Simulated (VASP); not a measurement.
# BeNi (Pm-3m) in VASP: elastic constants with PBEsol

Aim: the elastic constants of BeNi with PBEsol.

Everything below comes from runs of VASP 6.6.1. Logs are shortened: lines on timing, memory, paths and dates and some standing lists are left out, and cuts for length are marked.

### Step 1. The cell of the first run

Symmetry: Pm-3m, No. 221, cubic system. Conventional cell: a = 2.527 Å, b = 2.527 Å, c = 2.527 Å, α = 90.00°, β = 90.00°, γ = 90.00°. Be (site symmetry m-3m) has 8 Ni at 2.19 Å and 6 Be at 2.53 Å within 2.9 Å. Ni (site symmetry m-3m) has 8 Be at 2.19 Å and 6 Ni at 2.53 Å within 2.9 Å.

### Step 2. Elastic constants, PBEsol

INCAR

```
SYSTEM = BeNi
PREC     = Accurate       ! precision mode
ENCUT    = 600            ! plane-wave cutoff, eV
EDIFF    = 1E-8           ! SCF threshold, eV
ISMEAR   = -1             ! smearing method
SIGMA    = 0.08           ! smearing width, eV
LREAL    = .FALSE.        ! projectors in reciprocal space
LASPH    = .TRUE.         ! aspherical terms in the spheres
NELM     = 80             ! most SCF steps
ALGO     = Normal         ! electronic algorithm
ISIF     = 3              ! what is computed and relaxed
LWAVE    = .FALSE.        ! write WAVECAR
LCHARG   = .FALSE.        ! write CHGCAR
GGA      = PS             ! functional
NBANDS   = 13             ! bands
IBRION   = 6              ! ionic algorithm
NFREE    = 2            
POTIM    = 0.015          ! step
NSW      = 1              ! ionic steps
```

KPOINTS

```
Automatic mesh
0
G
  18 18 18
  0 0 0
```

POSCAR

```
BeNi
1.0
    2.5272671385      0.0000000000      0.0000000000
    0.0000000000      2.5272671385      0.0000000000
    0.0000000000      0.0000000000      2.5272671385
Be Ni
1 1
Direct
    0.0000000000      0.0000000000      0.0000000000
    0.5000000000      0.5000000000      0.5000000000
```

Potentials or basis: VASP PAW PBE potentials, release 64 (Be, Ni).

Started as:

```sh
$ cat potpaw_PBE.64/Be/POTCAR potpaw_PBE.64/Ni/POTCAR > POTCAR
$ mpirun -np 1 vasp_std > vasp.out
```

OUTCAR:

```text
SYSTEM = BeNi
   PREC = Accurate
   ENCUT = 600
   EDIFF = 1E-8
   ISMEAR = -1
   LREAL = .FALSE.
   LASPH = .TRUE.
   NELM = 80
   ISIF = 3
   GGA = PS
   IBRION = 6
   NFREE = 2
   POTIM = 0.015
   NSW = 1

 ion  position               nearest neighbor table
   1  0.000  0.000  0.000-   2 2.19   2 2.19   2 2.19   2 2.19   2 2.19   2 2.19   2 2.19   2 2.19

   2  0.500  0.500  0.500-   1 2.19   1 2.19   1 2.19   1 2.19   1 2.19   1 2.19   1 2.19   1 2.19

  LATTYP: Found a simple cubic cell.
 ALAT       =     2.5272671385

  Lattice vectors:

 A1 = (   2.5272671385,   0.0000000000,   0.0000000000)
 A2 = (   0.0000000000,   2.5272671385,   0.0000000000)
 A3 = (   0.0000000000,   0.0000000000,   2.5272671385)

Analysis of symmetry for initial positions (statically):
=====================================================================
 Subroutine PRICEL returns:
 Original cell was already a primitive cell.

 Routine SETGRP: Setting up the symmetry group for a
 simple cubic supercell.

 Subroutine GETGRP returns: Found 48 space group operations
 (whereof 48 operations were pure point group operations)
 out of a pool of 48 trial point group operations.

The static configuration has the point symmetry O_h .

Analysis of symmetry for dynamics (positions and initial velocities):
=====================================================================
 Subroutine PRICEL returns:
 Original cell was already a primitive cell.

 Routine SETGRP: Setting up the symmetry group for a
 simple cubic supercell.

 Subroutine GETGRP returns: Found 48 space group operations
 (whereof 48 operations were pure point group operations)
 out of a pool of 48 trial point group operations.

The dynamic configuration has the point symmetry O_h .

 Subroutine INISYM returns: Found 48 space group operations
 (whereof 48 operations are pure point group operations),
 and found     1 'primitive' translations

----------------------------------------------------------------------------------------

                                     Primitive cell

  volume of cell :      16.1419

  direct lattice vectors                    reciprocal lattice vectors
     2.527267139  0.000000000  0.000000000     0.395684328  0.000000000  0.000000000
     0.000000000  2.527267139  0.000000000     0.000000000  0.395684328  0.000000000
     0.000000000  0.000000000  2.527267139     0.000000000  0.000000000  0.395684328

  length of vectors
     2.527267139  2.527267139  2.527267139     0.395684328  0.395684328  0.395684328

  position of ions in fractional coordinates (direct lattice)
     0.000000000  0.000000000  0.000000000
     0.500000000  0.500000000  0.500000000

  ion indices of the primitive-cell ions
   primitive index   ion index
                 1           1
                 2           2

----------------------------------------------------------------------------------------

 KPOINTS: Automatic mesh

Automatic generation of k-mesh.
 Grid dimensions read from file:
 generate k-points for:   18   18   18

 Generating k-lattice:

  Cartesian coordinates                     Fractional coordinates (reciprocal lattice)
     0.021982463  0.000000000  0.000000000     0.055555556  0.000000000  0.000000000
     0.000000000  0.021982463  0.000000000     0.000000000  0.055555556  0.000000000
     0.000000000  0.000000000  0.021982463     0.000000000  0.000000000  0.055555556

  Length of vectors
     0.021982463  0.021982463  0.021982463

  Shift w.r.t. Gamma in fractional coordinates (k-lattice)
     0.000000000  0.000000000  0.000000000

 Subroutine IBZKPT returns following result:
 ===========================================

 Found    220 irreducible k-points:

 Following reciprocal coordinates:
            Coordinates               Weight
  0.000000  0.000000  0.000000      1.000000
  0.055556  0.000000  0.000000      6.000000
  0.111111  0.000000  0.000000      6.000000
  0.166667  0.000000  0.000000      6.000000
  0.222222  0.000000  0.000000      6.000000
  0.277778  0.000000  0.000000      6.000000
[... 16 lines left out ...]
  0.277778  0.111111  0.000000     24.000000
  0.333333  0.111111  0.000000     24.000000
 [... further k-points ...]
   k-points           NKPTS =    220   k-points in BZ     NKDIM =    220   number of bands    NBANDS=     13
[... 47 lines left out ...]
   LRPA    =     F    only Hartree local field effects (RPA)
 finite differences with symmetry
 non-spin polarized calculation
  energy-cutoff  :      600.00
  volume of cell :       16.14
 maximum number of plane-waves:       554
   NGX = 11   NGY = 11   NGZ = 11

--------------------------------------- Ionic step        1  -------------------------------------------

 number of electron      11.9999995 magnetization

 Free energy of the ion-electron system (eV)
  ---------------------------------------------------
  ext. energy  EPLUGINS =         0.00000000
  ---------------------------------------------------
  free energy    TOTEN  =       -11.07570522 eV

  energy without entropy =      -11.05809061  energy(sigma->0) =      -11.06689792

------------------------ aborting loop because EDIFF is reached ----------------------------------------

  FORCE on cell =-STRESS in cart. coord.  units (eV):
  Direction    XX          YY          ZZ          XY          YZ          ZX
  --------------------------------------------------------------------------------------
  -------------------------------------------------------------------------------------
  Total        1.5227243      1.5227243      1.5227243      0.0000000      0.0000000     -0.0000000
  in kB      151.1396494    151.1396494    151.1396494      0.0000000      0.0000000     -0.0000000
  external PRESSURE =     151.1396494 kB  Pullay stress =       0.0000000 kB
[... 89 lines left out ...]
  FREE ENERGIE OF THE ION-ELECTRON SYSTEM (eV)
  ---------------------------------------------------
  free  energy   TOTEN  =       -11.0490344270 eV

  energy  without entropy=      -11.0320601570  energy(sigma->0) =      -11.04054729

 E-fermi :   9.8850     XC(G=0): -12.9137

 val. band max:        9.8838546432   @ k =   0.5000   0.2222   0.0000
 cond. band min:       9.8937031139   @ k =  -0.5000   0.0556   0.2222
 fundamental gap:      0.0098484707
 Fermi energy:         9.8850050735

 k-point     1 :       0.0000    0.0000    0.0000
  band No.  band energies     occupation
      1      -0.9660      2.00000
      2       5.9260      2.00000
      3       5.9451      2.00000
      4       8.4490      2.00000
      5       8.4490      2.00000
      6       8.4928      2.00000
      7      16.7129      0.00000
      8      17.2879      0.00000
      9      17.2879      0.00000
     10      24.5205      0.00000
     11      24.8318      0.00000
     12      32.0677      0.00000
     13      39.6173      0.00000
[... 356 lines left out ...]
      2       5.7813      2.00000
      3       6.3672      2.00000
      4       7.5178      2.00000
      5       7.5480      2.00000
      6       8.4075      2.00000
      7      11.3041      0.00000
      8      18.9103      0.00000
      9      20.1665      0.00000
     10      26.1122      0.00000
     11      27.4222      0.00000
     12      30.1055      0.00000
     13      30.8384      0.00000

 [... further k-points ...]

[... ionic steps 4 to 14 ...]

--------------------------------------- Ionic step       15  -------------------------------------------

 number of electron      11.9999995 magnetization

------------------------ aborting loop because EDIFF is reached ----------------------------------------
[... 67 lines left out ...]
--------------------------------------- Ionic step       17  -------------------------------------------

 number of electron      12.0000000 magnetization

 Free energy of the ion-electron system (eV)
  ---------------------------------------------------
  ext. energy  EPLUGINS =         0.00000000
  ---------------------------------------------------
  free energy    TOTEN  =       -11.07471625 eV

  energy without entropy =      -11.05710214  energy(sigma->0) =      -11.06590919

 E-fermi :  10.0946     XC(G=0): -12.9899

 val. band max:       10.0944602474   @ k =   0.0556   0.5000   0.1667
 cond. band min:      10.0946709730   @ k =   0.5000   0.2778   0.1111
 fundamental gap:      0.0002107256
 Fermi energy:        10.0946178201

 k-point     1 :       0.0000    0.0000    0.0000
  band No.  band energies     occupation
      1      -0.8682      2.00000
      2       6.0564      2.00000
      3       6.0565      2.00000
      4       8.6398      2.00000
      5       8.6399      2.00000
      6       8.6399      2.00000
      7      17.3539      0.00000
      8      17.3539      0.00000
      9      17.3563      0.00000
     10      25.0042      0.00000
     11      25.0065      0.00000
     12      32.6032      0.00000
     13      40.1168      0.00000
[... 397 lines left out ...]
  FREE ENERGIE OF THE ION-ELECTRON SYSTEM (eV)
  ---------------------------------------------------
  free  energy   TOTEN  =       -11.0747162494 eV

  energy  without entropy=      -11.0571021360  energy(sigma->0) =      -11.06590919

 INTERNAL STRAIN TENSORS FROM STRAINED CELLS
 ============================================

 INTERNAL STRAIN TENSOR FOR ION    1 for displacements in x,y,z  (eV/Angst):
          X           Y           Z          XY          YZ          ZX
  --------------------------------------------------------------------------------
  x     0.00000     0.00000     0.00000     0.00000     0.00000    -0.00000
  y     0.00000     0.00000     0.00000     0.00000     0.00000     0.00000
  z     0.00000     0.00000     0.00000     0.00000     0.00000     0.00000

 INTERNAL STRAIN TENSORS FROM DISPLACED ATOMS
 ============================================

 INTERNAL STRAIN TENSOR FOR ION    1 for displacements in x,y,z  (eV/Angst):
          X           Y           Z          XY          YZ          ZX
  --------------------------------------------------------------------------------
  x     0.00000     0.00000     0.00000     0.00000     0.00000     0.00000
  y     0.00000     0.00000     0.00000     0.00000     0.00000     0.00000
  z     0.00000     0.00000     0.00000     0.00000     0.00000     0.00000

 INTERNAL STRAIN TENSOR FOR ION    2 for displacements in x,y,z  (eV/Angst):
          X           Y           Z          XY          YZ          ZX
  --------------------------------------------------------------------------------
  x     0.00000     0.00000     0.00000     0.00000     0.00000     0.00000
  y     0.00000     0.00000     0.00000     0.00000     0.00000     0.00000
  z     0.00000     0.00000     0.00000     0.00000     0.00000     0.00000

 Eigenvectors and eigenvalues of the dynamical matrix
 ----------------------------------------------------

   1 f  =   16.599624 THz   104.298514 2PiTHz  553.703856 cm-1    68.650498 meV
             X         Y         Z           dx          dy          dz
      0.000000  0.000000  0.000000     0.000000   -0.000000   -0.931084
      1.263634  1.263634  1.263634     0.000000   -0.000000    0.364804
[... 21 lines left out ...]
   6 f/i=    0.001066 THz     0.006700 2PiTHz    0.035570 cm-1     0.004410 meV
             X         Y         Z           dx          dy          dz
      0.000000  0.000000  0.000000    -0.052227    0.348941   -0.092707
      1.263634  1.263634  1.263634    -0.133298    0.890597   -0.236614

--------------------------------------------------------------------------------------------------------

 ELASTIC MODULI CONTR FROM IONIC RELAXATION (kBar)
 Direction    XX          YY          ZZ          XY          YZ          ZX
 --------------------------------------------------------------------------------
 XX           0.0000      0.0000      0.0000      0.0000      0.0000      0.0000
 YY           0.0000      0.0000      0.0000      0.0000      0.0000      0.0000
 ZZ           0.0000      0.0000      0.0000      0.0000      0.0000      0.0000
 XY           0.0000      0.0000      0.0000      0.0000      0.0000      0.0000
 YZ           0.0000      0.0000      0.0000      0.0000      0.0000      0.0000
 ZX           0.0000      0.0000      0.0000      0.0000      0.0000      0.0000
 --------------------------------------------------------------------------------

 TOTAL ELASTIC MODULI (kBar)
 Direction    XX          YY          ZZ          XY          YZ          ZX
 --------------------------------------------------------------------------------
 XX        3052.6588   2109.3164   2109.3164     -0.0000     -0.0000      0.0000
 YY        2109.3164   3052.6588   2109.3164      0.0000      0.0000      0.0000
 ZZ        2109.3164   2109.3164   3052.6588      0.0000     -0.0000      0.0000
 XY          -0.0000      0.0000      0.0000   1777.4303      0.0000      0.0000
 YZ          -0.0000      0.0000     -0.0000      0.0000   1777.4303      0.0000
 ZX           0.0000      0.0000      0.0000      0.0000      0.0000   1777.4303
 --------------------------------------------------------------------------------
```

Run time: 19 min. Hardware: 1 thread of AMD EPYC 9R45 (Zen 5), shared host; peak memory 0.74 GiB.

What came out:

```yaml
Elastic_constants_C11_C12_C44: 320, 226, 178 GPa
Voigt_bulk_modulus: 257 GPa
Highest_phonon_frequency_at_Γ: 554 cm⁻¹
```

Phonon frequencies in cm⁻¹ (negative: imaginary):
```tsv
q point	frequencies
(0.000, 0.000, 0.000)	0 0 0 554 554 554
```

Elastic tensor in Voigt notation (GPa, in the Cartesian axes of the cell as first typed):
```
320 226 226   0   0   0
226 320 226   0   0   0
226 226 320   0   0   0
  0   0   0 178   0   0
  0   0   0   0 178   0
  0   0   0   0   0 178
```

Clamped-ion elastic tensor (GPa):
```
320 226 226   0   0   0
226 320 226   0   0   0
226 226 320   0   0   0
  0   0   0 178   0   0
  0   0   0   0 178   0
  0   0   0   0   0 178
```

Note on the elastic constants: the cell is under a pressure of 15.1 GPa, the mean of the first three numbers on the first "in kB" line of OUTCAR. VASP's IBRION = 6 tables leave the pressure out of the nine constants of the upper-left block (C11, C12, …, C33). This is a convention, and it matters only for a stressed cell: the moduli and the test of stability need the slopes of stress against strain, which include it. So 15.1 GPa was added to those nine, and the others, such as C44, are unchanged. That makes C11 320 GPa in place of 305, and the Voigt bulk modulus 257 GPa in place of 242. The table in the OUTCAR excerpt is as VASP printed it.

Caveat: the cell is under stress, which shifts elastic constants; the PAW data sets were made with another functional, which shifts forces and pressure a little. Spin polarisation is off, so any magnetic state and its effect on volume and gap are missing.
